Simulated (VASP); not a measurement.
# BaMg2Sb2 (P-3m1) in VASP: further runs

Runs on BaMg2Sb2. Level: r2SCAN. Tasks: single point.

Everything below comes from runs of VASP 6.6.1. Logs are shortened: lines on timing, memory, paths and dates and some standing lists are left out, and cuts for length are marked.

## (1) The cell of the first run

The structure is trigonal, space group P-3m1 (No. 164). Conventional cell: a = 4.268 Å, b = 4.268 Å, c = 7.203 Å, α = 90.00°, β = 90.00°, γ = 120.00°. Ba (site symmetry -3m) has 6 Sb at 3.09 Å and 6 Mg at 3.66 Å within 4.1 Å. Within 3.4 Å of Mg (site symmetry 3m) lie 4 Sb at 2.61 to 2.63 Å and 3 Mg at 3.04 Å. Sb (site symmetry 3m) has 4 Mg at 2.61 to 2.63 Å and 3 Ba at 3.09 Å within 3.4 Å.

## (2) Single point, r2SCAN

Input file POSCAR:

```
BaMg2Sb2
1.0
    4.2677430167      0.0000000000      0.0000000000
   -2.1338715084      3.6959738693      0.0000000000
    0.0000000000      0.0000000000      7.2025997821
Ba Mg Sb
1 2 2
Direct
    0.0000000000      0.0000000000      0.0000000000
    0.3333333333      0.6666666667      0.6238621062
    0.6666666667      0.3333333333      0.3761378938
    0.3333333333      0.6666666667      0.2587267110
    0.6666666667      0.3333333333      0.7412732890
```

Input file INCAR.step1:

```
ALGO     = Normal         # electronic algorithm
EDIFF    = 1E-5           # SCF threshold, eV
ENCUT    = 660            # plane-wave cutoff, eV
GGA      = PE             # functional
GGA_COMPAT= F            
ISMEAR   = 0              # smearing method
LASPH    = T              # aspherical terms in the spheres
LCHARG   = F              # write CHGCAR
LREAL    = F              # projectors in reciprocal space
LWAVE    = T              # write WAVECAR
NBANDS   = 20             # bands
NELM     = 120            # most SCF steps
PREC     = Accurate       # precision mode
SIGMA    = 0.02           # smearing width, eV
```

Input file INCAR.step2:

```
ALGO     = Normal         # electronic algorithm
EDIFF    = 1E-6           # SCF threshold, eV
ENCUT    = 660            # plane-wave cutoff, eV
GGA_COMPAT= F            
ISIF     = 2              # what is computed and relaxed
ISMEAR   = 0              # smearing method
ISTART   = 1            
LASPH    = T              # aspherical terms in the spheres
LCHARG   = T              # write CHGCAR
LELF     = T              # ELF
LMIXTAU  = T            
LREAL    = F              # projectors in reciprocal space
LVHAR    = T            
LWAVE    = F              # write WAVECAR
METAGGA  = R2SCAN         # meta-GGA
NBANDS   = 20             # bands
NELM     = 120            # most SCF steps
PREC     = Accurate       # precision mode
SIGMA    = 0.02           # smearing width, eV
```

Input file KPOINTS:

```
k-points
0
Gamma
  6 6 4
```

Potentials or basis: VASP PAW PBE potentials, release 64 (Ba_sv, Mg, Sb).

Command:

```bash
> cat potpaw_PBE.64/Ba_sv/POTCAR potpaw_PBE.64/Mg/POTCAR potpaw_PBE.64/Sb/POTCAR > POTCAR
> cp INCAR.step1 INCAR
> mpirun -np 1 vasp_std > vasp.out
> cp INCAR.step2 INCAR
> mpirun -np 1 vasp_std > vasp.out
```

OUTCAR:

```text
EDIFF = 1E-6
   ENCUT = 660
   ISIF = 2
   ISMEAR = 0
   ISTART = 1
   LASPH = T
   LREAL = F
   METAGGA = R2SCAN
   NELM = 120
   PREC = Accurate

 ion  position               nearest neighbor table
   1  0.000  0.000  0.000-   4 3.09   5 3.09   5 3.09   4 3.09   5 3.09   4 3.09   2 3.66   3 3.66
                             2 3.66   3 3.66   3 3.66   2 3.66
   2  0.333  0.667  0.624-   5 2.61   5 2.61   5 2.61   4 2.63   3 3.04   3 3.04   3 3.04   1 3.66
                             1 3.66   1 3.66
   3  0.667  0.333  0.376-   4 2.61   4 2.61   4 2.61   5 2.63   2 3.04   2 3.04   2 3.04   1 3.66
                             1 3.66   1 3.66
   4  0.333  0.667  0.259-   3 2.61   3 2.61   3 2.61   2 2.63   1 3.09   1 3.09   1 3.09
   5  0.667  0.333  0.741-   2 2.61   2 2.61   2 2.61   3 2.63   1 3.09   1 3.09   1 3.09

  LATTYP: Found a hexagonal cell.
 ALAT       =     4.2677430167
 C/A-ratio  =     1.6876835728

  Lattice vectors:

 A1 = (   4.2677430167,   0.0000000000,   0.0000000000)
 A2 = (  -2.1338715084,   3.6959738693,   0.0000000000)
 A3 = (   0.0000000000,   0.0000000000,   7.2025997821)

Analysis of symmetry for initial positions (statically):
=====================================================================
 Subroutine PRICEL returns:
 Original cell was already a primitive cell.

 Routine SETGRP: Setting up the symmetry group for a
 hexagonal supercell.

 Subroutine GETGRP returns: Found 12 space group operations
 (whereof 12 operations were pure point group operations)
 out of a pool of 24 trial point group operations.

The static configuration has the point symmetry D_3d.

Analysis of symmetry for dynamics (positions and initial velocities):
=====================================================================
 Subroutine PRICEL returns:
 Original cell was already a primitive cell.

 Routine SETGRP: Setting up the symmetry group for a
 hexagonal supercell.

 Subroutine GETGRP returns: Found 12 space group operations
 (whereof 12 operations were pure point group operations)
 out of a pool of 24 trial point group operations.

The dynamic configuration has the point symmetry D_3d.

 Subroutine INISYM returns: Found 12 space group operations
 (whereof 12 operations are pure point group operations),
 and found     1 'primitive' translations

----------------------------------------------------------------------------------------
[... 97 lines left out ...]
   NELM   =    120;   NELMIN=  2; NELMDL=  0     # of ELM steps
   EDIFF  = 0.1E-05   stopping-criterion for ELM
   LREAL  =      F    real-space projection
   EDIFFG = 0.1E-04   stopping-criterion for IOM
   NSW    =      0    number of steps for IOM
   IBRION =     -1    ionic relax: 0-MD 1-quasi-New 2-CG
   NFREE  =      0    steps in history (QN), initial steepest desc. (CG)
   ISIF   =      2    stress and relaxation
   ISYM   =      2    0-nonsym 1-usesym 2-fastsym
   POTIM  = 0.5000    time-step for ionic-motion
   TEBEG  =    0.0;   TEEND  =   0.0 temperature during run
   PSTRESS=    0.0 pullay stress
   NELECT =      24.0000    total number of electrons
   NUPDOWN=      -1.0000    fix difference up-down
   EMIN   =  10.00;   EMAX   =-10.00  energy-range for DOS
   EFERMI =   0.00;   METHOD = LEGACY
   ISMEAR =     0;   SIGMA  =   0.02  broadening in eV -4-tet -1-fermi 0-gaus
   EFERMI_NEDOS =   21; number of points for ismear=-14 and -15
   IALGO  =     38    algorithm
   IMIX   =      4    mixing-type and parameters
     AMIX     =   0.40;   BMIX     =  1.00
     AMIX_MAG =   1.60;   BMIX_MAG =  1.00
  volume/ion in A,a.u.               =      22.72       153.34
  Fermi-wavevector in a.u.,A,eV,Ry     =   0.975004  1.842491 12.934147  0.950633
  Thomas-Fermi vector in A             =   2.105509
   LORBIT       =      0    0 simple, 1 ext, 2 COOP (PROOUT), +10 PAW based schemes
   METAGGA = R2SCAN    functional components
   LHFCALC =     F    Hartree Fock is set to
   AEXX    =    0.0000 exact exchange contribution
   IVDW    =     0    specifies the selected vdW correction
   LEPSILON=     F    determine dielectric tensor
   LRPA    =     F    only Hartree local field effects (RPA)
 non-spin polarized calculation
 Gauss-broadening in eV      SIGMA  =   0.02
  energy-cutoff  :      660.00
  volume of cell :      113.61
 maximum number of plane-waves:      4392
   NGX = 17   NGY = 17   NGZ = 31

 number of electron      24.0000000 magnetization

 Free energy of the ion-electron system (eV)
  ---------------------------------------------------
  ext. energy  EPLUGINS =         0.00000000
  ---------------------------------------------------
  free energy    TOTEN  =       -87.32240045 eV

  energy without entropy =      -87.32240045  energy(sigma->0) =      -87.32240045

 E-fermi :   6.2859     XC(G=0): -10.3884

 val. band max:        6.1550352753   @ k =   0.0000   0.0000   0.0000
 cond. band min:       6.7138427500   @ k =   0.5000   0.0000   0.0000
 fundamental gap:      0.5588074747
 Fermi energy:         6.2858540419

 k-point     1 :       0.0000    0.0000    0.0000
  band No.  band energies     occupation
      1     -21.8539      2.00000
      2      -7.7235      2.00000
      3      -6.6272      2.00000
      4      -6.6272      2.00000
      5      -4.9510      2.00000
      6      -2.4642      2.00000
[... 541 lines left out ...]
     19      13.0639      0.00000
     20      13.2700      0.00000

------------------------ aborting loop because EDIFF is reached ----------------------------------------

  FORCE on cell =-STRESS in cart. coord.  units (eV):
  Direction    XX          YY          ZZ          XY          YZ          ZX
  --------------------------------------------------------------------------------------
  -------------------------------------------------------------------------------------
  Total       21.9219498     21.9219498     21.9293490     -0.0000000      0.0000000      0.0000000
  in kB      309.1529005    309.1529005    309.2572466     -0.0000000      0.0000000      0.0000000
  external PRESSURE =     309.1876826 kB  Pullay stress =       0.0000000 kB

 VOLUME and BASIS-vectors are now :
 -----------------------------------------------------------------------------
  energy-cutoff  :      660.00
  volume of cell :      113.61
      direct lattice vectors                 reciprocal lattice vectors
     4.267743017  0.000000000  0.000000000     0.234315889  0.135282342  0.000000000
    -2.133871508  3.695973869  0.000000000     0.000000000  0.270564683  0.000000000
     0.000000000  0.000000000  7.202599782     0.000000000  0.000000000  0.138838757

 POSITION                                       TOTAL-FORCE (eV/Angst)
 -----------------------------------------------------------------------------------
      0.00000      0.00000      0.00000         0.000000      0.000000      0.000000
     -0.00000      2.46398      4.49343        -0.000000      0.000000     -0.005343
      2.13387      1.23199      2.70917        -0.000000      0.000000      0.005343
     -0.00000      2.46398      1.86350         0.000000      0.000000      0.083062
      2.13387      1.23199      5.33909        -0.000000      0.000000     -0.083062
 -----------------------------------------------------------------------------------
    total drift:                               -0.000000     -0.000000     -0.000000

  FREE ENERGIE OF THE ION-ELECTRON SYSTEM (eV)
  ---------------------------------------------------
  free  energy   TOTEN  =       -87.3224004459 eV

  energy  without entropy=      -87.3224004459  energy(sigma->0) =      -87.32240045
```

OSZICAR.step1:

```text
N       E                     dE             d eps       ncg     rms          rms(c)
DAV:   1     0.148919237478E+03    0.14892E+03   -0.10593E+04   960   0.122E+03
DAV:   2    -0.248295293372E+01   -0.15140E+03   -0.14728E+03  1236   0.190E+02
DAV:   3    -0.140890268949E+02   -0.11606E+02   -0.11382E+02  1252   0.570E+01
DAV:   4    -0.144070682836E+02   -0.31804E+00   -0.31770E+00  1348   0.907E+00
DAV:   5    -0.144121927199E+02   -0.51244E-02   -0.51240E-02  1248   0.106E+00    0.942E+00
DAV:   6    -0.136629958031E+02    0.74920E+00   -0.12948E+00  1116   0.440E+00    0.525E+00
DAV:   7    -0.135537220335E+02    0.10927E+00   -0.58965E-01  1280   0.307E+00    0.195E+00
DAV:   8    -0.135541092808E+02   -0.38725E-03   -0.60495E-02  1112   0.133E+00    0.313E-01
DAV:   9    -0.135535305670E+02    0.57871E-03   -0.39460E-03  1160   0.302E-01    0.119E-01
DAV:  10    -0.135535085531E+02    0.22014E-04   -0.24107E-03  1088   0.189E-01    0.525E-02
DAV:  11    -0.135534545595E+02    0.53994E-04   -0.11850E-04  1120   0.531E-02    0.430E-02
DAV:  12    -0.135534289452E+02    0.25614E-04   -0.69243E-05  1096   0.301E-02    0.139E-02
DAV:  13    -0.135534312389E+02   -0.22938E-05   -0.13981E-05   836   0.205E-02
   1 F= -.13553431E+02 E0= -.13553431E+02  d E =-.265353E-15
```

Run time: 3.3 min. Hardware: 1 thread of AMD EPYC 9R45 (Zen 5), shared host; peak memory 0.31 GiB.

What came out:

| Item | Value |
| --- | --- |
| Free energy | -87.3224 eV |
| Pressure | 30.9 GPa |
| Largest force | 0.083 eV/Å |
| Band gap on the k mesh | 0.56 eV (least direct gap 1.15 eV) |

Forces on the atoms (eV/Å):
```
Ba   0.000  0.000  0.000
Mg   0.000  0.000 -0.005
Mg   0.000  0.000  0.005
Sb   0.000  0.000  0.083
Sb   0.000  0.000 -0.083
```

Levels at points of the mesh, in eV from the valence-band top:
| k point | band 9 | band 10 | band 11 | band 12 | band 13 | band 14 | band 15 | band 16 |
| --- | --- | --- | --- | --- | --- | --- | --- | --- |
| (0.00, 0.00, 0.00) | -1.71 | -0.06 | -0.06 | 0.00 | 1.91 | 2.87 | 2.87 | 2.88 |
| (0.50, 0.00, 0.00) | -2.47 | -1.81 | -1.79 | -1.68 | 0.56 | 3.52 | 4.07 | 5.03 |
| (0.00, 0.00, 0.50) | -1.35 | -1.35 | -0.77 | -0.77 | 2.51 | 2.53 | 2.53 | 3.50 |
| (0.50, 0.00, 0.50) | -2.81 | -2.57 | -0.64 | -0.57 | 0.58 | 1.85 | 3.84 | 4.24 |

Caveat: the cell stands under pressure; the PAW data sets were made with another functional, which shifts forces and pressure a little; spin-orbit coupling is left out, which moves the levels of the heavy elements. A k mesh can miss the band edges.

## (3) Single point, r2SCAN

This run uses another cell than the first one, of 25.80 Å³/atom.

Input file POSCAR:

```
BaMg2Sb2
1.0
    4.4431930714      0.0000000000      0.0000000000
   -2.2215965357      3.8479180738      0.0000000000
    0.0000000000      0.0000000000      7.5449457998
Ba Mg Sb
1 2 2
Direct
    0.0000000000      0.0000000000      0.0000000000
    0.3333333333      0.6666666667      0.6240417846
    0.6666666667      0.3333333333      0.3759582154
    0.3333333333      0.6666666667      0.2622673691
    0.6666666667      0.3333333333      0.7377326309
```

Input file INCAR.step1:

```
PREC = Accurate
ENCUT = 660
ISMEAR = 0
SIGMA = 0.02
LREAL = False
LASPH = True
NELM = 120
NBANDS = 20
GGA = PE
ALGO = Normal
EDIFF = 1E-5
LWAVE = True
LCHARG = False
GGA_COMPAT = False
```

Input file INCAR.step2:

```
PREC = Accurate
ENCUT = 660
EDIFF = 1E-6
ISMEAR = 0
SIGMA = 0.02
LREAL = False
LASPH = True
NELM = 120
ALGO = Normal
ISIF = 2
LWAVE = False
LCHARG = True
METAGGA = R2SCAN
LMIXTAU = True
LELF = True
LVHAR = True
NBANDS = 20
ISTART = 1
GGA_COMPAT = False
```

Input file KPOINTS:

```
Automatic mesh
0
Gamma
  6 6 4
```

Potentials or basis: VASP PAW PBE potentials, release 64 (Ba_sv, Mg, Sb).

Command:

```bash
> cat potpaw_PBE.64/Ba_sv/POTCAR potpaw_PBE.64/Mg/POTCAR potpaw_PBE.64/Sb/POTCAR > POTCAR
> cp INCAR.step1 INCAR
> mpirun -np 1 vasp_std > vasp.out
> cp INCAR.step2 INCAR
> mpirun -np 1 vasp_std > vasp.out
```

OUTCAR:

```text
PREC = Accurate
   ENCUT = 660
   EDIFF = 1E-6
   ISMEAR = 0
   LREAL = False
   LASPH = True
   NELM = 120
   ISIF = 2
   METAGGA = R2SCAN
   ISTART = 1

 ion  position               nearest neighbor table
   1  0.000  0.000  0.000-   4 3.24   5 3.24   5 3.24   4 3.24   5 3.24   4 3.24   2 3.82   3 3.82
                             2 3.82   3 3.82   3 3.82   2 3.82
   2  0.333  0.667  0.624-   5 2.70   5 2.70   5 2.70   4 2.73   3 3.18   3 3.18   3 3.18   1 3.82
                             1 3.82   1 3.82
   3  0.667  0.333  0.376-   4 2.70   4 2.70   4 2.70   5 2.73   2 3.18   2 3.18   2 3.18   1 3.82
[... 758 lines left out ...]
  -------------------------------------------------------------------------------------
  Total       12.4959329     12.4959329     12.4711403      0.0000000     -0.0000000     -0.0000000
  in kB      155.2037255    155.2037255    154.8957919      0.0000000     -0.0000000     -0.0000000
  external PRESSURE =     155.1010810 kB  Pullay stress =       0.0000000 kB

 VOLUME and BASIS-vectors are now :
 -----------------------------------------------------------------------------
  energy-cutoff  :      660.00
  volume of cell :      129.00
      direct lattice vectors                 reciprocal lattice vectors
     4.443193071  0.000000000  0.000000000     0.225063369  0.129940396  0.000000000
    -2.221596536  3.847918074  0.000000000     0.000000000  0.259880793  0.000000000
     0.000000000  0.000000000  7.544945800     0.000000000  0.000000000  0.132539057

 POSITION                                       TOTAL-FORCE (eV/Angst)
 -----------------------------------------------------------------------------------
      0.00000      0.00000      0.00000         0.000000      0.000000      0.000000
     -0.00000      2.56528      4.70836        -0.000000     -0.000000     -0.008672
      2.22160      1.28264      2.83658        -0.000000     -0.000000      0.008672
     -0.00000      2.56528      1.97879        -0.000000     -0.000000      0.065036
      2.22160      1.28264      5.56615         0.000000      0.000000     -0.065036
 -----------------------------------------------------------------------------------
    total drift:                                0.000000     -0.000000      0.000000

  FREE ENERGIE OF THE ION-ELECTRON SYSTEM (eV)
  ---------------------------------------------------
  free  energy   TOTEN  =       -89.4883400714 eV

  energy  without entropy=      -89.4883400714  energy(sigma->0) =      -89.48834007
```

Wall time 3.7 min (1 thread of AMD EPYC 9R45 (Zen 5), shared host); peak memory 0.37 GiB.

What came out:

* Free energy: -89.4883 eV
* Pressure: 15.5 GPa
* Largest force: 0.065 eV/Å
* Band gap on the k mesh: 0.85 eV (least direct gap 1.57 eV)

Forces in eV/Å, atoms in the order of the input:
```
Ba   0.000  0.000  0.000
Mg   0.000  0.000 -0.009
Mg   0.000  0.000  0.009
Sb   0.000  0.000  0.065
Sb   0.000  0.000 -0.065
```

Caveat: the cell stands under pressure; the PAW data sets were made with another functional, which shifts forces and pressure a little; spin-orbit coupling is left out, which moves the levels of the heavy elements. A k mesh can miss the band edges.
